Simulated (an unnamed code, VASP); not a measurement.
## MnB4 in two plane-wave programs

Wanted: the spread between two codes on one cell, functional and k mesh. The cell is taken from a series of runs on this material, whose earlier steps may have relaxed, scaled, displaced or heated it; both programs get it as it stands.

Main program and level: unnamed code; plane waves, with VASP 6.6.1 beside it; PBEsol.

**1. Set-up**

Symmetry: P2_1/c, No. 14, monoclinic system. The conventional cell has a = 5.422 Å, b = 5.327 Å, c = 5.455 Å, α = 90.00°, β = 114.82°, γ = 90.00°. Nearest to Mn lie 12 B at 1.99 to 2.30 Å. Nearest to B lie 4 B at 1.68 to 1.85 Å and 3 Mn at 2.02 to 2.22 Å. Nearest to B lie 4 B at 1.72 to 1.88 Å and 3 Mn at 1.99 to 2.08 Å. B has 5 B at 1.72 to 2.05 Å and 3 Mn at 2.10 to 2.18 Å nearest. Nearest to B lie 5 B at 1.68 to 2.05 Å and 3 Mn at 2.13 to 2.30 Å. Farther neighbours are not listed.

**2. The unnamed code: relaxation of cell and atoms, PBEsol**

The unnamed code runs on its default PAW (the set named soft_2) files.

The relaxed volume is the usual yardstick between codes: in a stiff, nearly cubic crystal its relative difference is about their pressure difference at one cell divided by the bulk modulus.

input.yaml

```yaml
crystal:
  lattice:
    - [5.421719907, 0.0, 0.0]
    - [0.0, 5.3265637, 0.0]
    - [-2.2895714223, 0.0, 4.9512952691]
  atoms:
    - { symbol: Mn, position: [0.27133211, 0.00058632, 0.27769604] }
    - { symbol: Mn, position: [0.72866789, 0.50058632, 0.22230396] }
    - { symbol: Mn, position: [0.72866789, 0.99941368, 0.72230396] }
    - { symbol: Mn, position: [0.27133211, 0.49941368, 0.77769604] }
    - { symbol: B, position: [0.8706047, 0.8186353, 0.12550553] }
    - { symbol: B, position: [0.1293953, 0.3186353, 0.37449447] }
    - { symbol: B, position: [0.1293953, 0.1813647, 0.87449447] }
    - { symbol: B, position: [0.8706047, 0.6813647, 0.62550553] }
    - { symbol: B, position: [0.36478234, 0.81292212, 0.63800661] }
    - { symbol: B, position: [0.63521766, 0.31292212, 0.86199339] }
    - { symbol: B, position: [0.63521766, 0.18707788, 0.36199339] }
    - { symbol: B, position: [0.36478234, 0.68707788, 0.13800661] }
    - { symbol: B, position: [0.67068242, 0.87010902, 0.32436631] }
    - { symbol: B, position: [0.32931758, 0.37010902, 0.17563369] }
    - { symbol: B, position: [0.32931758, 0.12989098, 0.67563369] }
    - { symbol: B, position: [0.67068242, 0.62989098, 0.82436631] }
    - { symbol: B, position: [0.16327316, 0.87070874, 0.84178664] }
    - { symbol: B, position: [0.83672684, 0.37070874, 0.65821336] }
    - { symbol: B, position: [0.83672684, 0.12929126, 0.15821336] }
    - { symbol: B, position: [0.16327316, 0.62929126, 0.34178664] }
kpoints:
  mp_grid: { grid: [6, 6, 6] }
hamiltonian:
  xc: pbesol
scf:
  occupations: { method: gaussian, width: 0.1 }
output:
  forces: true
  stress: true
  eigenvalues: true
relax:
  adjacent_minimum: "off"
  f_tol: 0.005
  max_steps: 60
  cell: { stress_tol: 0.03 }
```

Command:

```console
$ dft run input.yaml --threads 32 --pin off --max-ram 65536MiB --backend cuda --events-out ev --progress --plain --runs-dir out --max-vram 78GiB
```

Numbers of over 12 decimals in the logs are rounded to 6 here.

The log of the run:

```text
The last accepted step is kept in <dir> (removed where the run ends without a failure and the disk answers)
Engine: dft, aarch64-unknown-linux-gnu
Pseudopotentials: kind: paw
Pseudopotential: Mn, paw, valence charge 15, recommended cutoff 420 eV (normal), Mn.paw
Pseudopotential: B, paw, valence charge 3, recommended cutoff 420 eV (normal), B.paw
Functional definition: PBEsol
  exchange = pbesol_x
  correlation = pbesol_c
[...]
Crystal: 20 atoms, lattice volume = 142.989 Å³
Basis set: ecut = 420 eV, 2797 PW (Γ), exchange–correlation on 80×72×80 points (8 copies of the dense FFT grid, shifted against one another)
Bands: 74, of which v1, the nominal top of the filled ones, is band 54 counted from 1 (53 counted from 0)
Symmetry: 4 space group operations
Space group: P21/c (ITA 14), of the structure as read, at distance tolerance 5.2e-5 Å
k-points: 80 of 216
Non-local potential: Mn, projectors of the file, l = 0: 3, l = 1: 2, l = 2: 3, l = 3: 1
Non-local potential: B, projectors of the file, l = 0: 2, l = 1: 2, l = 2: 1
PAW form: soft (Blöchl's): semilocal exchange-correlation on the pseudo side does not see the compensation charge
PAW frozen core: Mn, regenerated for the run's functional, and the local potential with it (the file was generated under x = pbe(κ = 0.804, μ = 0.219515), c = pbe(β = 0.066725))
PAW frozen core: B, regenerated for the run's functional, and the local potential with it (the file was generated under x = pbe(κ = 0.804, μ = 0.219515), c = pbe(β = 0.066725))
PAW one-centre angular grid: Mn, 590 points (default); XC on 64 Gauss nodes
PAW one-centre angular grid: B, 110 points (default); XC on 64 Gauss nodes
Initial density: superposition of atomic densities (neutral atoms: chi_scale 0, normalization atom), corrected by the library's trained network
Initial wavefunctions: pseudopotential atomic-orbital guess
[...]
Functional: x = pbesol(κ = 0.804, μ = 0.123457), c = pbesol(β = 0.046)
SCF iter   1: F=—  HF=-17924.735784 eV  |F-HF|=—  |Δ(HF+E_count)|=         —  Δρ=2.64e-2  dr2=1.06e0  ethr=1.77e-3  ⟨swp⟩=5.7  Hψ=24012  notcnv=0  defer=125
preconditioner: auto → Resta (q_TF=auto, 2.604 Å⁻¹)  ε∞=9.7  [insulator: Δε(μ)=0.116 eV  Ē_g=9.152 eV  σ=0.100 eV  W_gap=0.59  n_scr=40 (ndim 8)  ℏωp=27.1 eV  f_vac=0.000  D(μ)=0.24/eV (n_scr^D=0)  ε∞_Penn≈9.7]
SCF iter   2: F=—  HF=-17924.615205 eV  |F-HF|=—  |Δ(HF+E_count)|=   1.21e-1  Δρ=1.30e-2  dr2=3.08e-1  ethr=9.82e-4  ⟨swp⟩=2.0  Hψ=7528  notcnv=0  defer=809
preconditioner: auto → Kerker (q_TF=auto, 2.604 Å⁻¹)  [metal: Δε(μ)=0.055 eV  Ē_g=9.165 eV  σ=0.100 eV  W_gap=0.29  n_scr=40 (ndim 8)  ℏωp=27.1 eV  f_vac=0.000  D(μ)=0.34/eV (n_scr^D=0)]
SCF iter   3: F=—  HF=-17924.564116 eV  |F-HF|=—  |Δ(HF+E_count)|=   5.11e-2  Δρ=1.55e-3  dr2=5.18e-3  ethr=2.85e-4  ⟨swp⟩=2.5  Hψ=7478  notcnv=0  defer=809
[...]
SCF iter   7: F=-17924.563761 eV  HF=-17924.563761 eV  |F-HF|=1.86e-8  |Δ(HF+E_count)|=   4.02e-8  Δρ=6.50e-6  dr2=4.44e-8  ethr=9.26e-11  ⟨swp⟩=10.2  Hψ=29359  notcnv=0
SCF 1 converged in 7 iterations: F = -17924.563761 eV  dr2 = 4.44e-8
  greatest PAW one-centre occupation: 1.000 electrons in one spin orbital (limit 2), on the Mn atom at site 2 (counted from 0), in its partial waves of l = 0
relax step   1: F+E_penalty+E_count = -17924.56376118 eV  Δ(F+E_penalty+E_count) = +0.000e0 eV  max|allowed force component| = 1.243e-1 eV/Å  Δτ_max = 0.0000 Å  P = -2.505 GPa  Ω = 142.989 Å³  (7 SCF iters, dr2 threshold 1.00e-7 eV, accepted)
[... from here on, the SCF cycles and remarks between the steps are left out ...]
relax step   2: F+E_penalty+E_count = -17924.58617100 eV  Δ(F+E_penalty+E_count) = -2.241e-2 eV  max|allowed force component| = 4.367e-2 eV/Å  Δτ_max = 0.0069 Å  P = -1.169 GPa  Ω = 142.130 Å³  energy of the carried Pulay correction = +1.441e-3 eV  (6 SCF iters, dr2 threshold 2.00e-6 eV, accepted)
relax step   3: F+E_penalty+E_count = -17924.59134089 eV  Δ(F+E_penalty+E_count) = -5.170e-3 eV  max|allowed force component| = 1.860e-2 eV/Å  Δτ_max = 0.0050 Å  P = +0.027 GPa  Ω = 141.457 Å³  energy of the carried Pulay correction = +2.577e-3 eV  (6 SCF iters, dr2 threshold 2.00e-6 eV, accepted)
relax step   4: F+E_penalty+E_count = -17924.59148305 eV  Δ(F+E_penalty+E_count) = -1.422e-4 eV  max|allowed force component| = 1.014e-2 eV/Å  Δτ_max = 0.0011 Å  P = +0.044 GPa  Ω = 141.450 Å³  energy of the carried Pulay correction = +2.589e-3 eV  (6 SCF iters, dr2 threshold 3.52e-8 eV, accepted)
relax step   5: F+E_penalty+E_count = -17924.59151406 eV  Δ(F+E_penalty+E_count) = -3.101e-5 eV  max|allowed force component| = 2.406e-3 eV/Å  Δτ_max = 0.0011 Å  P = +0.001 GPa  Ω = 141.465 Å³  energy of the carried Pulay correction = +2.564e-3 eV  (6 SCF iters, dr2 threshold 1.97e-8 eV, accepted)
relax step   6: F+E_penalty+E_count = -17924.58927050 eV  Δ(F+E_penalty+E_count) = +2.244e-3 eV  max|allowed force component| = 2.378e-3 eV/Å  Δτ_max = 0.0000 Å  P = -0.018 GPa  Ω = 141.465 Å³  stress off target by 6.31e-2 GPa  SCF on the basis re-selected at this cell (its energy is not comparable with the rows above)  (8 SCF iters)
relax step   7: F+E_penalty+E_count = -17924.58926646 eV  Δ(F+E_penalty+E_count) = +4.036e-6 eV  max|allowed force component| = 2.322e-3 eV/Å  Δτ_max = 0.0011 Å  P = -0.007 GPa  Ω = 141.462 Å³  energy of the carried Pulay correction = +1.989e-7 eV  (6 SCF iters, dr2 threshold 9.97e-9 eV, accepted)
relax step   8: F+E_penalty+E_count = -17924.58926632 eV  Δ(F+E_penalty+E_count) = +1.458e-7 eV  max|allowed force component| = 2.321e-3 eV/Å  Δτ_max = 0.0000 Å  P = -0.007 GPa  Ω = 141.462 Å³  stress off target by 2.48e-2 GPa  SCF on the basis re-selected at this cell (its energy is not comparable with the rows above)  (7 SCF iters)
[...]
k-point 1: bands = [... 50 lower, 13.4617, 13.6158, 14.2358, 14.6756, 15.1726, 15.2851, 15.6747, 16.0911, ... 4 higher]
  k-point 2: bands = [... 50 lower, 13.2586, 13.5553, 14.1120, 14.4234, 15.3165, 15.4864, 15.4984, 15.9961, ... 4 higher]
  k-point 79: bands = [... 50 lower, 13.4030, 13.4030, 13.6240, 13.6240, 15.4855, 15.4855, 15.9958, 15.9958, ... 4 higher]
--- Relaxed structure (6 steps of the walk, 6 accepted, 2 SCFs on fresh bases) ---
  F+E_penalty+E_count = -17924.58926632 eV   max|allowed force component| = 2.321e-3 eV/Å   (the final SCF, on the basis selected at the relaxed cell)
  cell:  # Å, volume = 141.4624 Å³
    - [5.383962, 3.1235188761728076e-18, 0.00937805]
    - [3.0686982262964167e-18, 5.331734, -8.342531944213026e-18]
    - [-2.265062, -9.073831729504813e-18, 4.924052]
  atoms:
    - { symbol: Mn, position: [0.270662, 0.000528263, 0.277606] }
    - { symbol: Mn, position: [0.729338, 0.500528, 0.222394] }
    - { symbol: Mn, position: [0.729338, 0.999472, 0.722394] }
    - { symbol: Mn, position: [0.270662, 0.499472, 0.777606] }
    - { symbol: B, position: [0.871427, 0.818876, 0.123470] }
    - { symbol: B, position: [0.128573, 0.318876, 0.376530] }
    - { symbol: B, position: [0.128573, 0.181124, 0.876530] }
    - { symbol: B, position: [0.871427, 0.681124, 0.623470] }
    - { symbol: B, position: [0.364731, 0.813625, 0.638772] }
    - { symbol: B, position: [0.635269, 0.313625, 0.861228] }
    - { symbol: B, position: [0.635269, 0.186375, 0.361228] }
    - { symbol: B, position: [0.364731, 0.686375, 0.138772] }
    - { symbol: B, position: [0.670782, 0.870098, 0.323617] }
    - { symbol: B, position: [0.329218, 0.370098, 0.176383] }
    - { symbol: B, position: [0.329218, 0.129902, 0.676383] }
    - { symbol: B, position: [0.670782, 0.629902, 0.823617] }
    - { symbol: B, position: [0.162667, 0.870074, 0.843165] }
    - { symbol: B, position: [0.837333, 0.370074, 0.656835] }
    - { symbol: B, position: [0.837333, 0.129926, 0.156835] }
    - { symbol: B, position: [0.162667, 0.629926, 0.343165] }
```

It took 10 s on 1 × NVIDIA GB200 (shared by up to 2 runs) with 32 threads of Arm Neoverse V2, shared host; peak memory 0.98 GiB.

(Continued in part 2 of 2.)

[Lines on the potential files, build, host, timing and source positions are cut from VASP's logs without a mark.]

[Logs are printed without paths, hosts, clocks, repeated set-up lines and the standing remarks that a program may print on its own settings, such as how far it seeks lower states.]

[Hosts, paths, dates, database ids (printed as entryN), source tags and the programs' standing remarks are cut or masked in the printed files.]

[VASP runs that did not converge can be left out without a line of their own.]
